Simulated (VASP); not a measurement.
# MnSe (Fm-3m) in VASP: single point with PBEsol

Aim: the single point of MnSe with PBEsol.

Everything below comes from runs of VASP 6.6.1. Logs are shortened: lines on timing, memory, paths and dates and some standing lists are left out, and cuts for length are marked.

## Step 1: The cell of the first run

It takes space group Fm-3m (No. 225, cubic). The conventional cell has a = 5.440 Å, b = 5.440 Å, c = 5.440 Å, α = 90.00°, β = 90.00°, γ = 90.00°. Mn (site symmetry m-3m) has 6 Se at 2.72 Å within 3.6 Å. Se (site symmetry m-3m) has 6 Mn at 2.72 Å within 3.6 Å.

## Step 2: Single point, PBEsol, collinear spin, antiferromagnetic start

INCAR reads:

```
PREC = Accurate
ENCUT = 500
EDIFF = 1E-6
ISMEAR = 0
SIGMA = 0.1
LREAL = F
LASPH = T
NELM = 200
ALGO = Normal
ISIF = 2
LWAVE = F
LCHARG = F
ISPIN = 2
MAGMOM = 5 -5 0 0
LORBIT = 11
LMAXMIX = 4
GGA = PS
NBANDS = 31
GGA_COMPAT = F
```

KPOINTS reads:

```
regular mesh
0
Gamma
  6 6 4
```

POSCAR reads:

```
MnSe
1.0
    0.0000000000      2.7200000000     -2.7200000000
    0.0000000000      2.7200000000      2.7200000000
    5.4400000000      0.0000000000      0.0000000000
Mn Se
2 2
Direct
    0.0000000000      0.0000000000      0.0000000000
    0.5000000000      0.5000000000      0.5000000000
    0.0000000000      1.0000000000      0.5000000000
    0.5000000000      1.5000000000      1.0000000000
```

Potentials or basis: VASP PAW PBE potentials, release 64 (Mn_pv, Se).

Launch:

```sh
> cat potpaw_PBE.64/Mn_pv/POTCAR potpaw_PBE.64/Se/POTCAR > POTCAR
> mpirun -np 1 vasp_std > vasp.out
```

OUTCAR:

```text
PREC = Accurate
   ENCUT = 500
   EDIFF = 1E-6
   ISMEAR = 0
   LREAL = F
   LASPH = T
   NELM = 200
   ISIF = 2
   ISPIN = 2
   LORBIT = 11
   GGA = PS

 ion  position               nearest neighbor table
   1  0.000  0.000  0.000-   3 2.72   4 2.72   3 2.72   4 2.72   4 2.72   4 2.72
   2  0.500  0.500  0.500-   3 2.72   4 2.72   4 2.72   3 2.72   3 2.72   3 2.72
   3  0.000  0.000  0.500-   1 2.72   2 2.72   1 2.72   2 2.72   2 2.72   2 2.72
   4  0.500  0.500  0.000-   1 2.72   2 2.72   2 2.72   1 2.72   1 2.72   1 2.72

  LATTYP: Found a simple tetragonal cell.
 ALAT       =     3.8466608897
 C/A-ratio  =     1.4142135624

  Lattice vectors:

 A1 = (   0.0000000000,   2.7200000000,  -2.7200000000)
 A2 = (   0.0000000000,   2.7200000000,   2.7200000000)
 A3 = (   5.4400000000,   0.0000000000,   0.0000000000)

Analysis of symmetry for initial positions (statically):
=====================================================================
 Subroutine PRICEL returns following result:

  LATTYP: Found a face centered cubic cell.
 ALAT       =     5.4400000000

  Lattice vectors:

 A1 = (  -2.7200000000,  -2.7200000000,   0.0000000000)
 A2 = (  -2.7200000000,   0.0000000000,  -2.7200000000)
 A3 = (   0.0000000000,  -2.7200000000,  -2.7200000000)

   2 primitive cells build up your supercell.

 Routine SETGRP: Setting up the symmetry group for a
 simple tetragonal supercell.

 Subroutine GETGRP returns: Found 16 space group operations
 (whereof 16 operations were pure point group operations)
 out of a pool of 16 trial point group operations.

The static configuration has the point symmetry D_4h.

Analysis of symmetry for dynamics (positions and initial velocities):
=====================================================================
 Subroutine PRICEL returns following result:

  LATTYP: Found a face centered cubic cell.
 ALAT       =     5.4400000000

  Lattice vectors:

 A1 = (  -2.7200000000,  -2.7200000000,   0.0000000000)
 A2 = (  -2.7200000000,   0.0000000000,  -2.7200000000)
 A3 = (   0.0000000000,  -2.7200000000,  -2.7200000000)

   2 primitive cells build up your supercell.

 Routine SETGRP: Setting up the symmetry group for a
 simple tetragonal supercell.

 Subroutine GETGRP returns: Found 16 space group operations
 (whereof 16 operations were pure point group operations)
 out of a pool of 16 trial point group operations.

The dynamic configuration has the point symmetry D_4h.

Analysis of structural, dynamic, and magnetic symmetry:
=====================================================================
 Subroutine PRICEL returns following result:

  LATTYP: Found a face centered cubic cell.
 ALAT       =     5.4400000000

  Lattice vectors:

 A1 = (  -2.7200000000,  -2.7200000000,   0.0000000000)
 A2 = (  -2.7200000000,   0.0000000000,  -2.7200000000)
 A3 = (   0.0000000000,  -2.7200000000,  -2.7200000000)

   2 primitive cells build up your supercell.

 Routine SETGRP: Setting up the symmetry group for a
 simple tetragonal supercell.

 Subroutine GETGRP returns: Found 16 space group operations
 (whereof 16 operations were pure point group operations)
 out of a pool of 16 trial point group operations.

The overall configuration has the point symmetry D_4h.

 Subroutine INISYM returns: Found 16 space group operations
 (whereof 16 operations are pure point group operations),
 and found     2 'primitive' translations

----------------------------------------------------------------------------------------

                                     Primitive cell

  volume of cell :      40.2473

  direct lattice vectors                    reciprocal lattice vectors
    -2.720000000 -2.720000000  0.000000000    -0.183823529 -0.183823529  0.183823529
    -2.720000000  0.000000000 -2.720000000    -0.183823529  0.183823529 -0.183823529
     0.000000000 -2.720000000 -2.720000000     0.183823529 -0.183823529 -0.183823529

  length of vectors
     3.846660890  3.846660890  3.846660890     0.318391693  0.318391693  0.318391693

  position of ions in fractional coordinates (direct lattice)
     0.000000000  0.000000000  0.000000000
     0.500000000  0.500000000  0.500000000

  ion indices of the primitive-cell ions
   primitive index   ion index
                 1           1
                 2           3

----------------------------------------------------------------------------------------

 KPOINTS: regular mesh

Automatic generation of k-mesh.
 Grid dimensions read from file:
 generate k-points for:    6    6    4

 Generating k-lattice:

  Cartesian coordinates                     Fractional coordinates (reciprocal lattice)
     0.000000000  0.030637255 -0.030637255     0.166666667  0.000000000  0.000000000
     0.000000000  0.030637255  0.030637255     0.000000000  0.166666667  0.000000000
     0.045955882  0.000000000  0.000000000     0.000000000  0.000000000  0.250000000

  Length of vectors
     0.043327621  0.043327621  0.045955882

  Shift w.r.t. Gamma in fractional coordinates (k-lattice)
     0.000000000  0.000000000  0.000000000

 Subroutine IBZKPT returns following result:
 ===========================================

 Found     30 irreducible k-points:

 Following reciprocal coordinates:
            Coordinates               Weight
  0.000000  0.000000  0.000000      1.000000
  0.166667  0.000000  0.000000      4.000000
  0.333333  0.000000  0.000000      4.000000
  0.500000  0.000000  0.000000      2.000000
  0.166667  0.166667  0.000000      4.000000
  0.333333  0.166667  0.000000      8.000000
[... 16 lines left out ...]
  0.333333  0.000000  0.500000      4.000000
  0.500000  0.000000  0.500000      2.000000
 [... further k-points ...]
   k-points           NKPTS =     30   k-points in BZ     NKDIM =     30   number of bands    NBANDS=     31
   number of dos      NEDOS =    301   number of ions     NIONS =      4
   total plane-waves  NPLWV =  31360
   dimension x,y,z NGX =    28 NGY =   28 NGZ =   40
   dimension x,y,z NGXF=    56 NGYF=   56 NGZF=   80
   ions per type =               2   2
   NGX,Y,Z   is equivalent  to a cutoff of  12.10, 12.10, 12.22 a.u.
   NGXF,Y,Z  is equivalent  to a cutoff of  24.20, 24.20, 24.45 a.u.
 SYSTEM =  unknown system
   PREC   = accura    normal or accurate (medium, high low for compatibility)
   ISTART =      0    job   : 0-new  1-cont  2-samecut
   ICHARG =      2    charge: 1-file 2-atom 10-const
   ISPIN  =      2    spin polarized calculation?
   LNONCOLLINEAR =      F non collinear calculations
   LSORBIT =      F    spin-orbit coupling
   LASPH  =      T    aspherical Exc in radial PAW
   ENCUT  =  500.0 eV  36.75 Ry    6.06 a.u.   7.01  7.01  9.92*2*pi/ulx,y,z
   NELM   =    200;   NELMIN=  2; NELMDL= -5     # of ELM steps
   EDIFF  = 0.1E-05   stopping-criterion for ELM
   LREAL  =      F    real-space projection
   EDIFFG = 0.1E-04   stopping-criterion for IOM
   NSW    =      0    number of steps for IOM
   IBRION =     -1    ionic relax: 0-MD 1-quasi-New 2-CG
   NFREE  =      0    steps in history (QN), initial steepest desc. (CG)
   ISIF   =      2    stress and relaxation
   ISYM   =      2    0-nonsym 1-usesym 2-fastsym
   POTIM  = 0.5000    time-step for ionic-motion
   TEBEG  =    0.0;   TEEND  =   0.0 temperature during run
   PSTRESS=    0.0 pullay stress
   NELECT =      38.0000    total number of electrons
   NUPDOWN=      -1.0000    fix difference up-down
   EMIN   =  10.00;   EMAX   =-10.00  energy-range for DOS
   EFERMI =   0.00;   METHOD = LEGACY
   ISMEAR =     0;   SIGMA  =   0.10  broadening in eV -4-tet -1-fermi 0-gaus
   EFERMI_NEDOS =   21; number of points for ismear=-14 and -15
   IALGO  =     38    algorithm
   IMIX   =      4    mixing-type and parameters
     AMIX     =   0.40;   BMIX     =  1.00
     AMIX_MAG =   1.60;   BMIX_MAG =  1.00
  volume/ion in A,a.u.               =      20.12       135.80
  Fermi-wavevector in a.u.,A,eV,Ry     =   1.274717  2.408866 22.108155  1.624904
  Thomas-Fermi vector in A             =   2.407469
   LORBIT       =     11    0 simple, 1 ext, 2 COOP (PROOUT), +10 PAW based schemes
   GGA     = PS    functional components
   LHFCALC =     F    Hartree Fock is set to
   AEXX    =    0.0000 exact exchange contribution
   IVDW    =     0    specifies the selected vdW correction
   LEPSILON=     F    determine dielectric tensor
   LRPA    =     F    only Hartree local field effects (RPA)
 spin polarized calculation
 Gauss-broadening in eV      SIGMA  =   0.10
  energy-cutoff  :      500.00
  volume of cell :       80.49
 maximum number of plane-waves:      2072
   NGX = 15   NGY = 15   NGZ = 19

 number of electron      37.9999989 magnetization      -0.0000000

 number of electron      37.9999989 magnetization       0.0000000

 Free energy of the ion-electron system (eV)
  ---------------------------------------------------
  ext. energy  EPLUGINS =         0.00000000
  ---------------------------------------------------
  free energy    TOTEN  =       -28.00580819 eV

  energy without entropy =      -27.99564702  energy(sigma->0) =      -28.00072760

 E-fermi :   5.6881     XC(G=0): -10.5164

 val. band max:        5.6873949560   @ k =   0.1667   0.0000   0.0000
 cond. band min:       5.6916138853   @ k =   0.1667   0.0000   0.2500
 fundamental gap:      0.0042189293
 Fermi energy:         5.6881219657

 spin component 1

 k-point     1 :       0.0000    0.0000    0.0000
  band No.  band energies     occupation
      1     -45.1330      1.00000
      2     -45.0403      1.00000
      3     -45.0403      1.00000
      4     -40.6741      1.00000
      5     -40.6252      1.00000
      6     -40.6252      1.00000
[... 23 lines left out ...]
     30      14.4117      0.00000
     31      15.0375      0.00000

 k-point     2 :       0.1667    0.0000    0.0000
  band No.  band energies     occupation
      1     -45.1330      1.00000
      2     -45.0409      1.00000
      3     -45.0402      1.00000
      4     -40.6740      1.00000
      5     -40.6261      1.00000
      6     -40.6251      1.00000
[... 740 lines left out ...]
 k-point    24 :       0.5000    0.0000    0.5000
  band No.  band energies     occupation
      1     -45.1328      1.00000
      2     -45.0426      1.00000
      3     -45.0400      1.00000
      4     -40.6739      1.00000
      5     -40.6284      1.00000
      6     -40.6248      1.00000
[... 23 lines left out ...]
     30      11.3292      0.00000
     31      13.4887      0.00000

 [... further k-points ...]

 spin component 2

 k-point     1 :       0.0000    0.0000    0.0000
  band No.  band energies     occupation
      1     -45.1330      1.00000
      2     -45.0403      1.00000
      3     -45.0403      1.00000
      4     -40.6741      1.00000
      5     -40.6252      1.00000
      6     -40.6252      1.00000
[... 23 lines left out ...]
     30      14.4117      0.00000
     31      15.0375      0.00000

 k-point     2 :       0.1667    0.0000    0.0000
  band No.  band energies     occupation
      1     -45.1330      1.00000
      2     -45.0409      1.00000
      3     -45.0402      1.00000
      4     -40.6740      1.00000
      5     -40.6261      1.00000
      6     -40.6251      1.00000
[... 740 lines left out ...]
 k-point    24 :       0.5000    0.0000    0.5000
  band No.  band energies     occupation
      1     -45.1328      1.00000
      2     -45.0426      1.00000
      3     -45.0400      1.00000
      4     -40.6739      1.00000
      5     -40.6284      1.00000
      6     -40.6248      1.00000
[... 23 lines left out ...]
     30      11.3292      0.00000
     31      13.4887      0.00000

 [... further k-points ...]

------------------------ aborting loop because EDIFF is reached ----------------------------------------

  FORCE on cell =-STRESS in cart. coord.  units (eV):
  Direction    XX          YY          ZZ          XY          YZ          ZX
  --------------------------------------------------------------------------------------
  -------------------------------------------------------------------------------------
  Total       -2.6596751     -2.6110625     -2.6110625     -0.0000000      0.0000000     -0.0000000
  in kB      -52.9386017    -51.9710088    -51.9710088     -0.0000000      0.0000000     -0.0000000
  external PRESSURE =     -52.2935398 kB  Pullay stress =       0.0000000 kB

 VOLUME and BASIS-vectors are now :
 -----------------------------------------------------------------------------
  energy-cutoff  :      500.00
  volume of cell :       80.49
      direct lattice vectors                 reciprocal lattice vectors
     0.000000000  2.720000000 -2.720000000     0.000000000  0.183823529 -0.183823529
     0.000000000  2.720000000  2.720000000     0.000000000  0.183823529  0.183823529
     5.440000000  0.000000000  0.000000000     0.183823529  0.000000000  0.000000000

 POSITION                                       TOTAL-FORCE (eV/Angst)
 -----------------------------------------------------------------------------------
      0.00000      0.00000      0.00000         0.000000      0.000000     -0.000000
      2.72000      2.72000      0.00000        -0.000000      0.000000     -0.000000
      2.72000      0.00000      0.00000         0.000000     -0.000000      0.000000
      0.00000      2.72000      0.00000         0.000000     -0.000000      0.000000
 -----------------------------------------------------------------------------------
    total drift:                                0.000000      0.000000      0.000000

  FREE ENERGIE OF THE ION-ELECTRON SYSTEM (eV)
  ---------------------------------------------------
  free  energy   TOTEN  =       -28.0058081899 eV

  energy  without entropy=      -27.9956470176  energy(sigma->0) =      -28.00072760

 total charge

# of ion       s       p       d       tot
------------------------------------------
    1        0.224   6.155   4.932  11.311
    2        0.224   6.155   4.932  11.311
    3        1.448   2.378   0.032   3.858
    4        1.448   2.378   0.032   3.858
--------------------------------------------------
tot          3.343  17.066   9.928  30.337

 magnetization (x)

# of ion       s       p       d       tot
------------------------------------------
    1        0.044   0.036   4.131   4.211
    2       -0.044  -0.036  -4.131  -4.211
    3       -0.007  -0.025  -0.004  -0.037
    4        0.007   0.025   0.004   0.037
--------------------------------------------------
tot          0.000   0.000   0.000   0.000
```

Run time: 4.2 min. Hardware: 1 thread of Intel Xeon 8259CL, shared host; peak memory 0.26 GiB.

What came out:

```yaml
Free_energy: -28.0058 eV
Pressure: -5.2 GPa
Band_gap_on_the_k_mesh: zero (filled and empty bands overlap)
Net_moment: 0.00 μB per cell
Site_moments: Mn +4.21, -4.21; Se -0.04, +0.04 μB
Valence_electrons_inside_the_program's_atomic_spheres: Mn 11.31; Se 3.86
```

Stress tensor (GPa, compression positive):
```
-5.29  0.00  0.00
 0.00 -5.20  0.00
 0.00  0.00 -5.20
```

Levels at points of the mesh, in eV from the Fermi level:
Spin up:
```tsv
k point	band 16	band 17	band 18	band 19	band 20	band 21	band 22	band 23
(0.00, 0.00, 0.00)	-3.12	-1.49	-1.48	-1.48	-0.42	0.33	0.36	0.61
(0.50, 0.00, 0.00)	-3.09	-2.62	-2.23	0.14	0.66	0.70	0.96	1.06
(0.50, 0.50, 0.00)	-3.15	-3.14	-2.97	-2.78	0.02	0.12	0.12	0.66
(0.00, 0.00, 0.50)	-2.70	-2.01	-1.86	-1.86	-0.44	0.35	1.01	1.04
(0.50, 0.00, 0.50)	-2.63	-2.48	-0.20	0.12	0.93	1.12	1.35	2.44
(0.50, 0.50, 0.50)	-2.85	-2.85	-2.75	-2.40	0.70	0.70	0.75	1.09
```
Spin down:
| k point | band 16 | band 17 | band 18 | band 19 | band 20 | band 21 | band 22 | band 23 |
| --- | --- | --- | --- | --- | --- | --- | --- | --- |
| (0.00, 0.00, 0.00) | -3.12 | -1.49 | -1.48 | -1.48 | -0.42 | 0.33 | 0.36 | 0.61 |
| (0.50, 0.00, 0.00) | -3.09 | -2.62 | -2.23 | 0.14 | 0.66 | 0.70 | 0.96 | 1.06 |
| (0.50, 0.50, 0.00) | -3.15 | -3.14 | -2.97 | -2.78 | 0.02 | 0.12 | 0.12 | 0.66 |
| (0.00, 0.00, 0.50) | -2.70 | -2.01 | -1.86 | -1.86 | -0.44 | 0.35 | 1.01 | 1.04 |
| (0.50, 0.00, 0.50) | -2.63 | -2.48 | -0.20 | 0.12 | 0.93 | 1.12 | 1.35 | 2.44 |
| (0.50, 0.50, 0.50) | -2.85 | -2.85 | -2.75 | -2.40 | 0.70 | 0.70 | 0.75 | 1.09 |

Caveat: the cell stands under tension; the antiferromagnetic order is the one typed at the start, and another may lie lower; the PAW data sets were made with another functional, which shifts forces and pressure a little; semilocal functionals often make such compounds metallic where correlation or magnetic order opens a gap, which also shifts bond lengths. With open d or f shells a metallic result of PBEsol can be an artefact of self-interaction; +U or a hybrid may open a gap.
